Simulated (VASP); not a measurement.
# YbSi2 (P6/mmm) in VASP: single point with PBEsol

Aim: the single point of YbSi2 with PBEsol.

All numbers are computed with VASP 6.6.1; they aren't measurements. Logs are shortened: lines on timing, memory, paths and dates and some standing lists are left out, and cuts for length are marked.

## Step 1: The cell of the first run

The structure is hexagonal, space group P6/mmm (No. 191). The conventional cell has a = 4.086 Å, b = 4.086 Å, c = 4.112 Å, α = 90.00°, β = 90.00°, γ = 120.00°. Within 4.2 Å of Yb (site symmetry 6/mmm) lie 12 Si at 3.13 Å and 8 Yb at 4.09 to 4.11 Å. Si (site symmetry -6m2) has 3 Si at 2.36 Å and 6 Yb at 3.13 Å within 3.2 Å.

## Step 2: Single point, PBEsol

INCAR reads:

```
PREC     = Accurate       # precision mode
ENCUT    = 600            # plane-wave cutoff, eV
EDIFF    = 1E-6           # SCF threshold, eV
ISMEAR   = 1              # smearing method
SIGMA    = 0.1            # smearing width, eV
LREAL    = F              # projectors in reciprocal space
LASPH    = T              # aspherical terms in the spheres
NELM     = 200            # most SCF steps
ALGO     = Normal         # electronic algorithm
ISIF     = 2              # what is computed and relaxed
LWAVE    = F              # write WAVECAR
LCHARG   = F              # write CHGCAR
GGA      = PS             # functional
NBANDS   = 23             # bands
GGA_COMPAT= F            
LMAXMIX  = 6              # l up to which the mixer works
```

KPOINTS reads:

```
regular mesh
0
Gamma
  5 5 5
```

POSCAR reads:

```
YbSi2
1.0
    4.0858022900      0.0000000000      0.0000000000
   -2.0429011500      3.5384085800      0.0000000000
    0.0000000000      0.0000000000      4.1121520000
Yb Si
1 2
Direct
    0.0000000000      0.0000000000      0.0000000000
    0.6666666700      0.3333333300      0.5000000000
    0.3333333300      0.6666666700      0.5000000000
```

Potentials or basis: VASP PAW PBE potentials, release 64 (Yb, Si).

Launch:

```console
$ cat potpaw_PBE.64/Yb/POTCAR potpaw_PBE.64/Si/POTCAR > POTCAR
$ mpirun -np 1 vasp_std > vasp.out
```

OUTCAR:

```text
PREC = Accurate
   ENCUT = 600
   EDIFF = 1E-6
   ISMEAR = 1
   LREAL = F
   LASPH = T
   NELM = 200
   ISIF = 2
   GGA = PS

 ion  position               nearest neighbor table
   1  0.000  0.000  0.000-   2 3.13   3 3.13   2 3.13   3 3.13   2 3.13   2 3.13   3 3.13   3 3.13
                             2 3.13   2 3.13   3 3.13   3 3.13
   2  0.667  0.333  0.500-   3 2.36   3 2.36   3 2.36   1 3.13   1 3.13   1 3.13   1 3.13   1 3.13
                             1 3.13
   3  0.333  0.667  0.500-   2 2.36   2 2.36   2 2.36   1 3.13   1 3.13   1 3.13   1 3.13   1 3.13
                             1 3.13

  LATTYP: Found a hexagonal cell.
 ALAT       =     4.0858022900
 C/A-ratio  =     1.0064490908

  Lattice vectors:

 A1 = (   4.0858022900,   0.0000000000,   0.0000000000)
 A2 = (  -2.0429011500,   3.5384085800,   0.0000000000)
 A3 = (   0.0000000000,   0.0000000000,   4.1121520000)

Analysis of symmetry for initial positions (statically):
=====================================================================
 Subroutine PRICEL returns:
 Original cell was already a primitive cell.

 Routine SETGRP: Setting up the symmetry group for a
 hexagonal supercell.

 Subroutine GETGRP returns: Found 24 space group operations
 (whereof 24 operations were pure point group operations)
 out of a pool of 24 trial point group operations.

The static configuration has the point symmetry D_6h.

Analysis of symmetry for dynamics (positions and initial velocities):
=====================================================================
 Subroutine PRICEL returns:
 Original cell was already a primitive cell.

 Routine SETGRP: Setting up the symmetry group for a
 hexagonal supercell.

 Subroutine GETGRP returns: Found 24 space group operations
 (whereof 24 operations were pure point group operations)
 out of a pool of 24 trial point group operations.

The dynamic configuration has the point symmetry D_6h.

 Subroutine INISYM returns: Found 24 space group operations
 (whereof 24 operations are pure point group operations),
 and found     1 'primitive' translations

----------------------------------------------------------------------------------------

                                     Primitive cell

  volume of cell :      59.4504

  direct lattice vectors                    reciprocal lattice vectors
     4.085802290  0.000000000  0.000000000     0.244749973  0.141306463  0.000000000
    -2.042901150  3.538408580  0.000000000     0.000000000  0.282612925  0.000000000
     0.000000000  0.000000000  4.112152000     0.000000000  0.000000000  0.243181672

  length of vectors
     4.085802290  4.085802294  4.112152000     0.282612926  0.282612925  0.243181672

  position of ions in fractional coordinates (direct lattice)
     0.000000000  0.000000000  0.000000000
     0.666666670  0.333333330  0.500000000
     0.333333330  0.666666670  0.500000000

  ion indices of the primitive-cell ions
   primitive index   ion index
                 1           1
                 2           2
                 3           3

----------------------------------------------------------------------------------------

 KPOINTS: regular mesh

Automatic generation of k-mesh.
 Grid dimensions read from file:
 generate k-points for:    5    5    5

 Generating k-lattice:

  Cartesian coordinates                     Fractional coordinates (reciprocal lattice)
     0.048949995  0.028261293  0.000000000     0.200000000  0.000000000  0.000000000
     0.000000000  0.056522585  0.000000000     0.000000000  0.200000000  0.000000000
     0.000000000  0.000000000  0.048636334     0.000000000  0.000000000  0.200000000

  Length of vectors
     0.056522585  0.056522585  0.048636334

  Shift w.r.t. Gamma in fractional coordinates (k-lattice)
     0.000000000  0.000000000  0.000000000

 Subroutine IBZKPT returns following result:
 ===========================================

 Found     15 irreducible k-points:

 Following reciprocal coordinates:
            Coordinates               Weight
  0.000000  0.000000  0.000000      1.000000
  0.200000 -0.000000  0.000000      6.000000
  0.400000 -0.000000  0.000000      6.000000
  0.200000  0.200000  0.000000      6.000000
  0.400000  0.200000  0.000000      6.000000
  0.000000  0.000000  0.200000      2.000000
  0.200000 -0.000000  0.200000     12.000000
  0.400000 -0.000000  0.200000     12.000000
  0.200000  0.200000  0.200000     12.000000
  0.400000  0.200000  0.200000     12.000000
  0.000000  0.000000  0.400000      2.000000
  0.200000 -0.000000  0.400000     12.000000
  0.400000 -0.000000  0.400000     12.000000
  0.200000  0.200000  0.400000     12.000000
  0.400000  0.200000  0.400000     12.000000
   k-points           NKPTS =     15   k-points in BZ     NKDIM =     15   number of bands    NBANDS=     23
   number of dos      NEDOS =    301   number of ions     NIONS =      3
   total plane-waves  NPLWV =  46656
   dimension x,y,z NGX =    36 NGY =   36 NGZ =   36
   dimension x,y,z NGXF=    72 NGYF=   72 NGZF=   72
   ions per type =               1   2
   NGX,Y,Z   is equivalent  to a cutoff of  14.65, 14.65, 14.55 a.u.
   NGXF,Y,Z  is equivalent  to a cutoff of  29.30, 29.30, 29.11 a.u.
 SYSTEM =  unknown system
   PREC   = accura    normal or accurate (medium, high low for compatibility)
   ISTART =      0    job   : 0-new  1-cont  2-samecut
   ICHARG =      2    charge: 1-file 2-atom 10-const
   ISPIN  =      1    spin polarized calculation?
   LNONCOLLINEAR =      F non collinear calculations
   LSORBIT =      F    spin-orbit coupling
   LASPH  =      T    aspherical Exc in radial PAW
   ENCUT  =  600.0 eV  44.10 Ry    6.64 a.u.   8.16  8.16  8.21*2*pi/ulx,y,z
   NELM   =    200;   NELMIN=  2; NELMDL= -5     # of ELM steps
   EDIFF  = 0.1E-05   stopping-criterion for ELM
   LREAL  =      F    real-space projection
   EDIFFG = 0.1E-04   stopping-criterion for IOM
   NSW    =      0    number of steps for IOM
   IBRION =     -1    ionic relax: 0-MD 1-quasi-New 2-CG
   NFREE  =      0    steps in history (QN), initial steepest desc. (CG)
   ISIF   =      2    stress and relaxation
   ISYM   =      2    0-nonsym 1-usesym 2-fastsym
   POTIM  = 0.5000    time-step for ionic-motion
   TEBEG  =    0.0;   TEEND  =   0.0 temperature during run
   PSTRESS=    0.0 pullay stress
   NELECT =      32.0000    total number of electrons
   NUPDOWN=      -1.0000    fix difference up-down
   EMIN   =  10.00;   EMAX   =-10.00  energy-range for DOS
   EFERMI =   0.00;   METHOD = LEGACY
   ISMEAR =     1;   SIGMA  =   0.10  broadening in eV -4-tet -1-fermi 0-gaus
   EFERMI_NEDOS =   21; number of points for ismear=-14 and -15
   IALGO  =     38    algorithm
   IMIX   =      4    mixing-type and parameters
     AMIX     =   0.40;   BMIX     =  1.00
     AMIX_MAG =   1.60;   BMIX_MAG =  1.00
  volume/ion in A,a.u.               =      19.82       133.73
  Fermi-wavevector in a.u.,A,eV,Ry     =   1.331701  2.516550 24.128940  1.773427
  Thomas-Fermi vector in A             =   2.460692
   LORBIT       =      0    0 simple, 1 ext, 2 COOP (PROOUT), +10 PAW based schemes
   GGA     = PS    functional components
   LHFCALC =     F    Hartree Fock is set to
   AEXX    =    0.0000 exact exchange contribution
   IVDW    =     0    specifies the selected vdW correction
   LEPSILON=     F    determine dielectric tensor
   LRPA    =     F    only Hartree local field effects (RPA)
 non-spin polarized calculation
 Methfessel and Paxton  Order N= 1 SIGMA  =   0.10
  energy-cutoff  :      600.00
  volume of cell :       59.45
 maximum number of plane-waves:      2027
 NGX is ok and might be reduce to    36
   NGX = 17   NGY = 17   NGZ = 17

 number of electron      32.0000007 magnetization

 Free energy of the ion-electron system (eV)
  ---------------------------------------------------
  ext. energy  EPLUGINS =         0.00000000
  ---------------------------------------------------
  free energy    TOTEN  =       -17.00287290 eV

  energy without entropy =      -17.00256117  energy(sigma->0) =      -17.00276899

 E-fermi :   5.6147     XC(G=0): -10.7715

 val. band max:        5.6089771046   @ k =   0.4000  -0.0000   0.4000
 cond. band min:       5.6879532872   @ k =   0.4000  -0.0000   0.2000
 fundamental gap:      0.0789761826
 Fermi energy:         5.6146973825

 k-point     1 :       0.0000    0.0000    0.0000
  band No.  band energies     occupation
      1     -45.9009      2.00000
      2     -18.2275      2.00000
      3     -18.1300      2.00000
      4     -18.1300      2.00000
      5      -6.2332      2.00000
      6       2.7265      2.00000
[... 15 lines left out ...]
     22       9.6120      0.00000
     23      10.4897      0.00000

 k-point     2 :       0.2000   -0.0000    0.0000
  band No.  band energies     occupation
      1     -45.9000      2.00000
      2     -18.2212      2.00000
      3     -18.1720      2.00000
      4     -18.1395      2.00000
      5      -5.7508      2.00000
      6       0.4761      2.00000
[... 15 lines left out ...]
     22       9.9617      0.00000
     23      10.9146      0.00000

 k-point     3 :       0.4000   -0.0000    0.0000
  band No.  band energies     occupation
      1     -45.8984      2.00000
      2     -18.2385      2.00000
      3     -18.2110      2.00000
      4     -18.1549      2.00000
      5      -4.4307      2.00000
      6      -2.0702      2.00000
[... 15 lines left out ...]
     22      11.1535      0.00000
     23      12.1060      0.00000
[... 261 lines left out ...]
 k-point    14 :       0.2000    0.2000    0.4000
  band No.  band energies     occupation
      1     -45.8975      2.00000
      2     -18.2906      2.00000
      3     -18.2007      2.00000
      4     -18.1535      2.00000
      5      -4.4507      2.00000
      6      -0.9339      2.00000
[... 15 lines left out ...]
     22      11.1310      0.00000
     23      12.0076      0.00000

 k-point    15 :       0.4000    0.2000    0.4000
  band No.  band energies     occupation
      1     -45.8967      2.00000
      2     -18.2815      2.00000
      3     -18.2196      2.00000
      4     -18.1726      2.00000
      5      -3.5659      2.00000
      6      -2.3550      2.00000
[... 15 lines left out ...]
     22      11.2989      0.00000
     23      11.5572      0.00000

------------------------ aborting loop because EDIFF is reached ----------------------------------------

  FORCE on cell =-STRESS in cart. coord.  units (eV):
  Direction    XX          YY          ZZ          XY          YZ          ZX
  --------------------------------------------------------------------------------------
  -------------------------------------------------------------------------------------
  Total       -1.9149728     -1.9149728     -2.9089307      0.0000000      0.0000000     -0.0000000
  in kB      -51.6081991    -51.6081992    -78.3951985      0.0000001      0.0000000     -0.0000000
  external PRESSURE =     -60.5371989 kB  Pullay stress =       0.0000000 kB

 VOLUME and BASIS-vectors are now :
 -----------------------------------------------------------------------------
  energy-cutoff  :      600.00
  volume of cell :       59.45
      direct lattice vectors                 reciprocal lattice vectors
     4.085802290  0.000000000  0.000000000     0.244749973  0.141306463  0.000000000
    -2.042901150  3.538408580  0.000000000     0.000000000  0.282612925  0.000000000
     0.000000000  0.000000000  4.112152000     0.000000000  0.000000000  0.243181672

 POSITION                                       TOTAL-FORCE (eV/Angst)
 -----------------------------------------------------------------------------------
      0.00000      0.00000      0.00000         0.000000      0.000000     -0.000000
      2.04290      1.17947      2.05608         0.000000      0.000000     -0.000000
     -0.00000      2.35894      2.05608        -0.000000      0.000000      0.000000
 -----------------------------------------------------------------------------------
    total drift:                               -0.000000      0.000000     -0.000000

  FREE ENERGIE OF THE ION-ELECTRON SYSTEM (eV)
  ---------------------------------------------------
  free  energy   TOTEN  =       -17.0028728985 eV

  energy  without entropy=      -17.0025611728  energy(sigma->0) =      -17.00276899
```

Wall time 3.1 min (1 thread of Intel Xeon 8259CL, shared host); peak memory 0.23 GiB.

What came out:

| Property | Result |
| --- | --- |
| Free energy | -17.0029 eV |
| Pressure | -6.1 GPa |
| Band gap on the k mesh | zero (bands 16 and 17 overlap by 0.28 eV) |

Caveat: the cell stands under tension; the PAW data sets were made with another functional, which shifts forces and pressure a little; spin-orbit coupling is left out, which moves the levels of the heavy elements.

The gap in the log of VASP goes by the Fermi energy; the results here count the filled bands.